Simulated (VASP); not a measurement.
# HfZn2 (Fd-3m) in VASP: a series of runs

Runs on HfZn2. Level: r2SCAN. Tasks: single point.

Program: VASP 6.6.1. These are calculated values, not measurements. Logs are shortened: lines on timing, memory, paths and dates and some standing lists are left out, and cuts for length are marked.

**1. The cell of the first run**

It takes space group Fd-3m (No. 227, cubic). The conventional cell has a = 7.332 Å, b = 7.332 Å, c = 7.332 Å, α = 90.00°, β = 90.00°, γ = 90.00°. Hf (site symmetry -43m) has 12 Zn at 3.04 Å and 4 Hf at 3.17 Å within 4.0 Å. Within 3.4 Å of Zn (site symmetry -3m) lie 6 Zn at 2.59 Å and 6 Hf at 3.04 Å.

**2. Single point, r2SCAN**

Contents of POSCAR:

```
HfZn2
1.0
    0.0000000000      3.6657752700      3.6657752700
    3.6657752700      0.0000000000      3.6657752700
    3.6657752700      3.6657752700      0.0000000000
Hf Zn
2 4
Direct
    0.0000000000      0.0000000000      0.0000000000
    0.2500000000      0.2500000000      0.2500000000
    0.6250000000      0.6250000000      0.6250000000
    0.1250000000      0.6250000000      0.6250000000
    0.6250000000      0.6250000000      0.1250000000
    0.6250000000      0.1250000000      0.6250000000
```

Contents of INCAR.step1:

```
ALGO = Normal ; EDIFF = 1E-4
ENCUT = 520 ; GGA = PE
ISMEAR = -1 ; LASPH = T
LCHARG = F ; LREAL = F
LWAVE = T ; NBANDS = 43
NELM = 60 ; PREC = Accurate
SIGMA = 0.1
```

Contents of INCAR.step2:

```
ALGO = Normal ; EDIFF = 1E-7
ENCUT = 520 ; ISIF = 2
ISMEAR = -1 ; ISTART = 1
LASPH = T ; LCHARG = F
LMIXTAU = T ; LREAL = F
LWAVE = F ; METAGGA = R2SCAN
NBANDS = 43 ; NELM = 60
PREC = Accurate ; SIGMA = 0.1
```

Contents of KPOINTS:

```
k-points
0
Gamma
  8 8 8
```

Potentials or basis: VASP PAW PBE potentials, release 64 (Hf_pv, Zn).

Started as:

```
$ cat potpaw_PBE.64/Hf_pv/POTCAR potpaw_PBE.64/Zn/POTCAR > POTCAR
$ cp INCAR.step1 INCAR
$ mpirun -np 1 vasp_std > vasp.out
$ cp INCAR.step2 INCAR
$ mpirun -np 1 vasp_std > vasp.out
```

OUTCAR:

```text
EDIFF = 1E-7
   ENCUT = 520
   ISIF = 2
   ISMEAR = -1
   ISTART = 1
   LASPH = T
   LREAL = F
   METAGGA = R2SCAN
   NELM = 60
   PREC = Accurate

 ion  position               nearest neighbor table
   1  0.000  0.000  0.000-   3 3.04   3 3.04   3 3.04   4 3.04   5 3.04   6 3.04   6 3.04   4 3.04
                             6 3.04   5 3.04   4 3.04   5 3.04   2 3.17   2 3.17   2 3.17   2 3.17
   2  0.250  0.250  0.250-   4 3.04   5 3.04   6 3.04   3 3.04   3 3.04   3 3.04   4 3.04   4 3.04
                             5 3.04   6 3.04   5 3.04   6 3.04   1 3.17   1 3.17   1 3.17   1 3.17
   3  0.625  0.625  0.625-   4 2.59   5 2.59   6 2.59   5 2.59   6 2.59   4 2.59   1 3.04   2 3.04
                             1 3.04   2 3.04   1 3.04   2 3.04
   4  0.125  0.625  0.625-   3 2.59   5 2.59   6 2.59   3 2.59   5 2.59   6 2.59   1 3.04   2 3.04
                             2 3.04   1 3.04   2 3.04   1 3.04
   5  0.625  0.625  0.125-   3 2.59   3 2.59   4 2.59   6 2.59   6 2.59   4 2.59   1 3.04   2 3.04
                             1 3.04   2 3.04   1 3.04   2 3.04
   6  0.625  0.125  0.625-   3 2.59   5 2.59   3 2.59   4 2.59   5 2.59   4 2.59   1 3.04   2 3.04
                             1 3.04   2 3.04   1 3.04   2 3.04

  LATTYP: Found a face centered cubic cell.
 ALAT       =     7.3315505400

  Lattice vectors:

 A1 = (   0.0000000000,   3.6657752700,   3.6657752700)
 A2 = (   3.6657752700,   0.0000000000,   3.6657752700)
 A3 = (   3.6657752700,   3.6657752700,   0.0000000000)

Analysis of symmetry for initial positions (statically):
=====================================================================
 Subroutine PRICEL returns:
 Original cell was already a primitive cell.

 Routine SETGRP: Setting up the symmetry group for a
 face centered cubic supercell.

 Subroutine GETGRP returns: Found 48 space group operations
 (whereof 24 operations were pure point group operations)
 out of a pool of 48 trial point group operations.

The static configuration has the point symmetry T_d .
 The point group associated with its full space group is O_h .

Analysis of symmetry for dynamics (positions and initial velocities):
=====================================================================
 Subroutine PRICEL returns:
 Original cell was already a primitive cell.

 Routine SETGRP: Setting up the symmetry group for a
 face centered cubic supercell.

 Subroutine GETGRP returns: Found 48 space group operations
 (whereof 24 operations were pure point group operations)
 out of a pool of 48 trial point group operations.

The dynamic configuration has the point symmetry T_d .
 The point group associated with its full space group is O_h .

 Subroutine INISYM returns: Found 48 space group operations
[... 106 lines left out ...]
   LREAL  =      F    real-space projection
   EDIFFG = 0.1E-05   stopping-criterion for IOM
   NSW    =      0    number of steps for IOM
   IBRION =     -1    ionic relax: 0-MD 1-quasi-New 2-CG
   NFREE  =      0    steps in history (QN), initial steepest desc. (CG)
   ISIF   =      2    stress and relaxation
   ISYM   =      2    0-nonsym 1-usesym 2-fastsym
   POTIM  = 0.5000    time-step for ionic-motion
   TEBEG  =    0.0;   TEEND  =   0.0 temperature during run
   PSTRESS=    0.0 pullay stress
   NELECT =      68.0000    total number of electrons
   NUPDOWN=      -1.0000    fix difference up-down
   EMIN   =  10.00;   EMAX   =-10.00  energy-range for DOS
   EFERMI =   0.00;   METHOD = LEGACY
   ISMEAR =    -1;   SIGMA  =   0.10  broadening in eV -4-tet -1-fermi 0-gaus
   EFERMI_NEDOS =   21; number of points for ismear=-14 and -15
   IALGO  =     38    algorithm
   IMIX   =      4    mixing-type and parameters
     AMIX     =   0.40;   BMIX     =  1.00
     AMIX_MAG =   1.60;   BMIX_MAG =  1.00
  volume/ion in A,a.u.               =      16.42       110.81
  Fermi-wavevector in a.u.,A,eV,Ry     =   1.446778  2.734014 28.479269  2.093167
  Thomas-Fermi vector in A             =   2.564808
   LORBIT       =      0    0 simple, 1 ext, 2 COOP (PROOUT), +10 PAW based schemes
   METAGGA = R2SCAN    functional components
   LHFCALC =     F    Hartree Fock is set to
   AEXX    =    0.0000 exact exchange contribution
   IVDW    =     0    specifies the selected vdW correction
   LEPSILON=     F    determine dielectric tensor
   LRPA    =     F    only Hartree local field effects (RPA)
 non-spin polarized calculation
  energy-cutoff  :      520.00
  volume of cell :       98.52
 maximum number of plane-waves:      2691
   NGX = 19   NGY = 19   NGZ = 19

 number of electron      67.9999990 magnetization

 Free energy of the ion-electron system (eV)
  ---------------------------------------------------
  ext. energy  EPLUGINS =         0.00000000
  ---------------------------------------------------
  free energy    TOTEN  =      -127.49671787 eV

  energy without entropy =     -127.30442132  energy(sigma->0) =     -127.40056960

 E-fermi :   3.8037     XC(G=0): -12.8799

 val. band max:        3.7852096086   @ k =  -0.3750   0.2500   0.0000
 cond. band min:       3.8264855933   @ k =  -0.3750   0.2500   0.1250
 fundamental gap:      0.0412759848
 Fermi energy:         3.8036671351

 k-point     1 :       0.0000    0.0000    0.0000
  band No.  band energies     occupation
      1     -28.0644      2.00000
      2     -28.0644      2.00000
      3     -28.0644      2.00000
      4     -27.8450      2.00000
      5     -27.8450      2.00000
      6     -27.8450      2.00000
[... 1093 lines left out ...]
     42       9.2235      0.00000
     43       9.7028      0.00000

 [... further k-points ...]
[... 5 lines left out ...]
  --------------------------------------------------------------------------------------
  -------------------------------------------------------------------------------------
  Total       -1.5107608     -1.5107608     -1.5107608     -0.0000000     -0.0000000      0.0000000
  in kB      -24.5685074    -24.5685074    -24.5685074     -0.0000000     -0.0000000      0.0000000
  external PRESSURE =     -24.5685074 kB  Pullay stress =       0.0000000 kB

 VOLUME and BASIS-vectors are now :
 -----------------------------------------------------------------------------
  energy-cutoff  :      520.00
  volume of cell :       98.52
      direct lattice vectors                 reciprocal lattice vectors
     0.000000000  3.665775270  3.665775270    -0.136396796  0.136396796  0.136396796
     3.665775270  0.000000000  3.665775270     0.136396796 -0.136396796  0.136396796
     3.665775270  3.665775270  0.000000000     0.136396796  0.136396796 -0.136396796

 POSITION                                       TOTAL-FORCE (eV/Angst)
 -----------------------------------------------------------------------------------
      0.00000      0.00000      0.00000        -0.000000     -0.000000     -0.000000
      1.83289      1.83289      1.83289         0.000000      0.000000      0.000000
      4.58222      4.58222      4.58222        -0.000000      0.000000      0.000000
      4.58222      2.74933      2.74933        -0.000000      0.000000      0.000000
      2.74933      2.74933      4.58222        -0.000000      0.000000      0.000000
      2.74933      4.58222      2.74933        -0.000000      0.000000      0.000000
 -----------------------------------------------------------------------------------
    total drift:                                0.000000      0.000000      0.000000

  FREE ENERGIE OF THE ION-ELECTRON SYSTEM (eV)
  ---------------------------------------------------
  free  energy   TOTEN  =      -127.4967178719 eV

  energy  without entropy=     -127.3044213243  energy(sigma->0) =     -127.40056960
```

OUTCAR.step1:

```text
EDIFF = 1E-4
   ENCUT = 520
   GGA = PE
   ISMEAR = -1
   LASPH = T
[... 1346 lines left out ...]
      4.58222      4.58222      4.58222        -0.000000      0.000000      0.000000
      4.58222      2.74933      2.74933        -0.000000      0.000000      0.000000
      2.74933      2.74933      4.58222        -0.000000      0.000000      0.000000
      2.74933      4.58222      2.74933        -0.000000      0.000000      0.000000
 -----------------------------------------------------------------------------------
    total drift:                                0.000000      0.000000      0.000000

  FREE ENERGIE OF THE ION-ELECTRON SYSTEM (eV)
  ---------------------------------------------------
  free  energy   TOTEN  =       -25.6174669449 eV

  energy  without entropy=      -25.4101615122  energy(sigma->0) =      -25.51381423
```

Wall time 12 min (1 thread of Oxide Virtual Turin-like, shared host); peak memory 0.28 GiB.

What came out:

* Free energy: -127.4967 eV
* Pressure: -2.5 GPa
* Band gap on the k mesh: zero (band 34 reaches 4.30 eV, above the bottom of band 35 at 2.70 eV)

Levels at points of the mesh, in eV from the Fermi level:
| k point | band 32 | band 33 | band 34 | band 35 | band 36 | band 37 | band 38 | band 39 |
| --- | --- | --- | --- | --- | --- | --- | --- | --- |
| (0.00, 0.00, 0.00) | -1.88 | -1.88 | -1.11 | -1.11 | -1.11 | 2.62 | 4.14 | 4.14 |
| (0.50, 0.00, 0.00) | -0.89 | -0.89 | -0.12 | -0.11 | -0.11 | 3.14 | 3.14 | 3.98 |
| (0.50, 0.50, 0.00) | -2.70 | 0.50 | 0.50 | 0.88 | 0.88 | 2.73 | 2.73 | 2.85 |

Caveat: the PAW data sets were made with another functional, which shifts forces and pressure a little; spin-orbit coupling is left out, which moves the levels of the heavy elements.

**3. Single point, r2SCAN**

This run uses another cell than the first one, of 16.74 Å³/atom, 1.020 times its volume.

Edit POSCAR of step 2 so:

```diff
@@ -2,5 +2,5 @@
 1.0
-    0.0000000000      3.6657752700      3.6657752700
-    3.6657752700      0.0000000000      3.6657752700
-    3.6657752700      3.6657752700      0.0000000000
+    0.0000000000      3.6895796700      3.6895796700
+    3.6895796700      0.0000000000      3.6895796700
+    3.6895796700      3.6895796700      0.0000000000
 Hf Zn
```

Contents of INCAR.step1:

```
PREC = Accurate
ENCUT = 520
ISMEAR = -1
SIGMA = 0.1
LREAL = F
LASPH = T
NELM = 80
NBANDS = 43
GGA = PE
ALGO = Normal
EDIFF = 1E-4
LWAVE = T
LCHARG = F
```

Contents of INCAR.step2:

```
PREC = Accurate
ENCUT = 520
EDIFF = 1E-6
ISMEAR = -1
SIGMA = 0.1
LREAL = F
LASPH = T
NELM = 80
ALGO = Normal
ISIF = 2
LWAVE = F
LCHARG = F
METAGGA = R2SCAN
LMIXTAU = T
NBANDS = 43
ISTART = 1
```

Contents of KPOINTS:

```
regular mesh
0
Gamma
  8 8 8
```

Potentials or basis: VASP PAW PBE potentials, release 64 (Hf_pv, Zn).

Started as:

```
$ cat potpaw_PBE.64/Hf_pv/POTCAR potpaw_PBE.64/Zn/POTCAR > POTCAR
$ cp INCAR.step1 INCAR
$ mpirun -np 1 vasp_std > vasp.out
$ cp INCAR.step2 INCAR
$ mpirun -np 1 vasp_std > vasp.out
```

OUTCAR:

```text
PREC = Accurate
   ENCUT = 520
   EDIFF = 1E-6
   ISMEAR = -1
   LREAL = F
   LASPH = T
   NELM = 80
   ISIF = 2
   METAGGA = R2SCAN
   ISTART = 1

 ion  position               nearest neighbor table
   1  0.000  0.000  0.000-   3 3.06   5 3.06   6 3.06   3 3.06   4 3.06   5 3.06   3 3.06   4 3.06
                             6 3.06   4 3.06   5 3.06   6 3.06   2 3.20   2 3.20   2 3.20   2 3.20
   2  0.250  0.250  0.250-   4 3.06   5 3.06   6 3.06   3 3.06   4 3.06   6 3.06   3 3.06   4 3.06
                             5 3.06   3 3.06   5 3.06   6 3.06   1 3.20   1 3.20   1 3.20   1 3.20
   3  0.625  0.625  0.625-   4 2.61   5 2.61   6 2.61   5 2.61   6 2.61   4 2.61   1 3.06   2 3.06
                             1 3.06   2 3.06   1 3.06   2 3.06
   4  0.125  0.625  0.625-   3 2.61   5 2.61   6 2.61   3 2.61   5 2.61   6 2.61   2 3.06   1 3.06
                             1 3.06   2 3.06   2 3.06   1 3.06
   5  0.625  0.625  0.125-   3 2.61   3 2.61   4 2.61   6 2.61   6 2.61   4 2.61   1 3.06   2 3.06
                             1 3.06   2 3.06   1 3.06   2 3.06
   6  0.625  0.125  0.625-   3 2.61   5 2.61   3 2.61   4 2.61   5 2.61   4 2.61   2 3.06   1 3.06
                             2 3.06   2 3.06   1 3.06   1 3.06

  LATTYP: Found a face centered cubic cell.
 ALAT       =     7.3791593400

  Lattice vectors:

[... 186 lines left out ...]

 E-fermi :   3.6771     XC(G=0): -12.7695

 val. band max:        3.6525680425   @ k =   0.5000   0.2500   0.1250
 cond. band min:       3.7000035224   @ k =  -0.3750   0.2500   0.1250
 fundamental gap:      0.0474354800
 Fermi energy:         3.6771264744

 k-point     1 :       0.0000    0.0000    0.0000
  band No.  band energies     occupation
      1     -28.2481      2.00000
      2     -28.2481      2.00000
      3     -28.2481      2.00000
      4     -28.0422      2.00000
      5     -28.0422      2.00000
      6     -28.0422      2.00000
[... 1093 lines left out ...]
     42       8.9709      0.00000
     43       9.4578      0.00000

 [... further k-points ...]
[... 5 lines left out ...]
  --------------------------------------------------------------------------------------
  -------------------------------------------------------------------------------------
  Total       -2.8442151     -2.8442151     -2.8442151      0.0000000      0.0000000     -0.0000000
  in kB      -45.3641054    -45.3641054    -45.3641054      0.0000000      0.0000000     -0.0000000
  external PRESSURE =     -45.3641054 kB  Pullay stress =       0.0000000 kB

 VOLUME and BASIS-vectors are now :
 -----------------------------------------------------------------------------
  energy-cutoff  :      520.00
  volume of cell :      100.45
      direct lattice vectors                 reciprocal lattice vectors
     0.000000000  3.689579670  3.689579670    -0.135516792  0.135516792  0.135516792
     3.689579670  0.000000000  3.689579670     0.135516792 -0.135516792  0.135516792
     3.689579670  3.689579670  0.000000000     0.135516792  0.135516792 -0.135516792

 POSITION                                       TOTAL-FORCE (eV/Angst)
 -----------------------------------------------------------------------------------
      0.00000      0.00000      0.00000        -0.000000     -0.000000     -0.000000
      1.84479      1.84479      1.84479         0.000000      0.000000      0.000000
      4.61197      4.61197      4.61197         0.000000      0.000000      0.000000
      4.61197      2.76718      2.76718         0.000000      0.000000      0.000000
      2.76718      2.76718      4.61197         0.000000      0.000000      0.000000
      2.76718      4.61197      2.76718         0.000000      0.000000      0.000000
 -----------------------------------------------------------------------------------
    total drift:                                0.000000      0.000000      0.000000

  FREE ENERGIE OF THE ION-ELECTRON SYSTEM (eV)
  ---------------------------------------------------
  free  energy   TOTEN  =      -127.4532506444 eV

  energy  without entropy=     -127.2602559530  energy(sigma->0) =     -127.35675330
```

OUTCAR.step1:

```text
PREC = Accurate
   ENCUT = 520
   ISMEAR = -1
   LREAL = F
   LASPH = T
[... 1346 lines left out ...]
      4.61197      4.61197      4.61197        -0.000000      0.000000     -0.000000
      4.61197      2.76718      2.76718        -0.000000     -0.000000     -0.000000
      2.76718      2.76718      4.61197        -0.000000     -0.000000     -0.000000
      2.76718      4.61197      2.76718        -0.000000      0.000000     -0.000000
 -----------------------------------------------------------------------------------
    total drift:                                0.000000      0.000000      0.000000

  FREE ENERGIE OF THE ION-ELECTRON SYSTEM (eV)
  ---------------------------------------------------
  free  energy   TOTEN  =       -25.6150292134 eV

  energy  without entropy=      -25.4062673677  energy(sigma->0) =      -25.51064829
```

Wall time 12 min (1 thread of Oxide Virtual Turin-like, shared host); peak memory 0.28 GiB.

Results:

| Property | Result |
| --- | --- |
| Free energy | -127.4533 eV |
| Pressure | -4.5 GPa |
| Band gap on the k mesh | zero (band 34 reaches 4.17 eV, above the bottom of band 35 at 2.56 eV) |

Caveat: the PAW data sets were made with another functional, which shifts forces and pressure a little; spin-orbit coupling is left out, which moves the levels of the heavy elements.

**4. Single point, r2SCAN**

This run uses another cell than the first one, of 17.06 Å³/atom, 1.039 times its volume.

Edit POSCAR of step 3 so:

```diff
@@ -2,5 +2,5 @@
 1.0
-    0.0000000000      3.6895796700      3.6895796700
-    3.6895796700      0.0000000000      3.6895796700
-    3.6895796700      3.6895796700      0.0000000000
+    0.0000000000      3.7130808100      3.7130808100
+    3.7130808100      0.0000000000      3.7130808100
+    3.7130808100      3.7130808100      0.0000000000
 Hf Zn
```

Contents of INCAR.step1:

```
SYSTEM = HfZn2
PREC     = Accurate       ! precision mode
ENCUT    = 520            ! plane-wave cutoff, eV
ISMEAR   = -1             ! smearing method
SIGMA    = 0.1            ! smearing width, eV
LREAL    = .False.        ! projectors in reciprocal space
LASPH    = .True.         ! aspherical terms in the spheres
NELM     = 100            ! most SCF steps
NBANDS   = 43             ! bands
GGA      = PE             ! functional
ALGO     = Normal         ! electronic algorithm
EDIFF    = 1E-4           ! SCF threshold, eV
LWAVE    = .True.         ! write WAVECAR
LCHARG   = .False.        ! write CHGCAR
```

Contents of INCAR.step2:

```
SYSTEM = HfZn2
PREC     = Accurate       ! precision mode
ENCUT    = 520            ! plane-wave cutoff, eV
EDIFF    = 1E-6           ! SCF threshold, eV
ISMEAR   = -1             ! smearing method
SIGMA    = 0.1            ! smearing width, eV
LREAL    = .False.        ! projectors in reciprocal space
LASPH    = .True.         ! aspherical terms in the spheres
NELM     = 100            ! most SCF steps
ALGO     = Normal         ! electronic algorithm
ISIF     = 2              ! what is computed and relaxed
LWAVE    = .False.        ! write WAVECAR
LCHARG   = .False.        ! write CHGCAR
METAGGA  = R2SCAN         ! meta-GGA
LMIXTAU  = .True.       
NBANDS   = 43             ! bands
ISTART   = 1
```

Contents of KPOINTS:

```
Automatic mesh
0
Gamma
  8 8 8
  0 0 0
```

Started as:

```
$ cat potpaw_PBE.64/Hf_pv/POTCAR potpaw_PBE.64/Zn/POTCAR > POTCAR
$ cp INCAR.step1 INCAR
$ mpirun -np 1 vasp_std > vasp.out
$ cp INCAR.step2 INCAR
$ mpirun -np 1 vasp_std > vasp.out
```

It took 15 min on 1 thread of Oxide Virtual Turin-like, shared host; peak memory 0.28 GiB.

It converged, with:

| Item | Value |
| --- | --- |
| Free energy | -127.3860 eV |
| Pressure | -6.4 GPa |
| Band gap on the k mesh | zero (band 34 reaches 4.04 eV, above the bottom of band 35 at 2.43 eV) |

Levels at points of the mesh, in eV from the Fermi level:
| k point | band 31 | band 32 | band 33 | band 34 | band 35 | band 36 | band 37 | band 38 | band 39 | band 40 |
| --- | --- | --- | --- | --- | --- | --- | --- | --- | --- | --- |
| (0.00, 0.00, 0.00) | -1.81 | -1.80 | -1.80 | -1.13 | -1.13 | -1.13 | 2.40 | 3.92 | 3.92 | 3.92 |
| (0.50, 0.00, 0.00) | -2.21 | -0.85 | -0.85 | -0.16 | -0.12 | -0.12 | 3.03 | 3.03 | 3.82 | 4.56 |
| (0.50, 0.50, 0.00) | -2.70 | -2.70 | 0.48 | 0.48 | 0.88 | 0.88 | 2.64 | 2.64 | 2.76 | 2.76 |

Caveat: the PAW data sets were made with another functional, which shifts forces and pressure a little; spin-orbit coupling is left out, which moves the levels of the heavy elements.

**5. The runs side by side**

| cell | gap on the mesh (eV) | pressure (GPa) |
| --- | --- | --- |
| a = 5.184 Å, angles 60.0°, 6 atoms | none | -2.5 |
| a = 5.218 Å, angles 60.0°, 6 atoms | none | -4.5 |
| a = 5.251 Å, angles 60.0°, 6 atoms | none | -6.4 |

Alike in all rows: task single point; level r2SCAN; potentials or basis VASP PAW PBE potentials, release 64 (Hf_pv, Zn); no spin polarisation; k mesh 8 × 8 × 8; cutoff (eV) 520; smearing fermi-dirac 0.1 eV.

Caveats: the PAW data sets were made with another functional, which shifts forces and pressure a little; spin-orbit coupling is left out, which moves the levels of the heavy elements.

Total energies depend on the potentials used, so only differences within one code and one set of settings carry meaning.
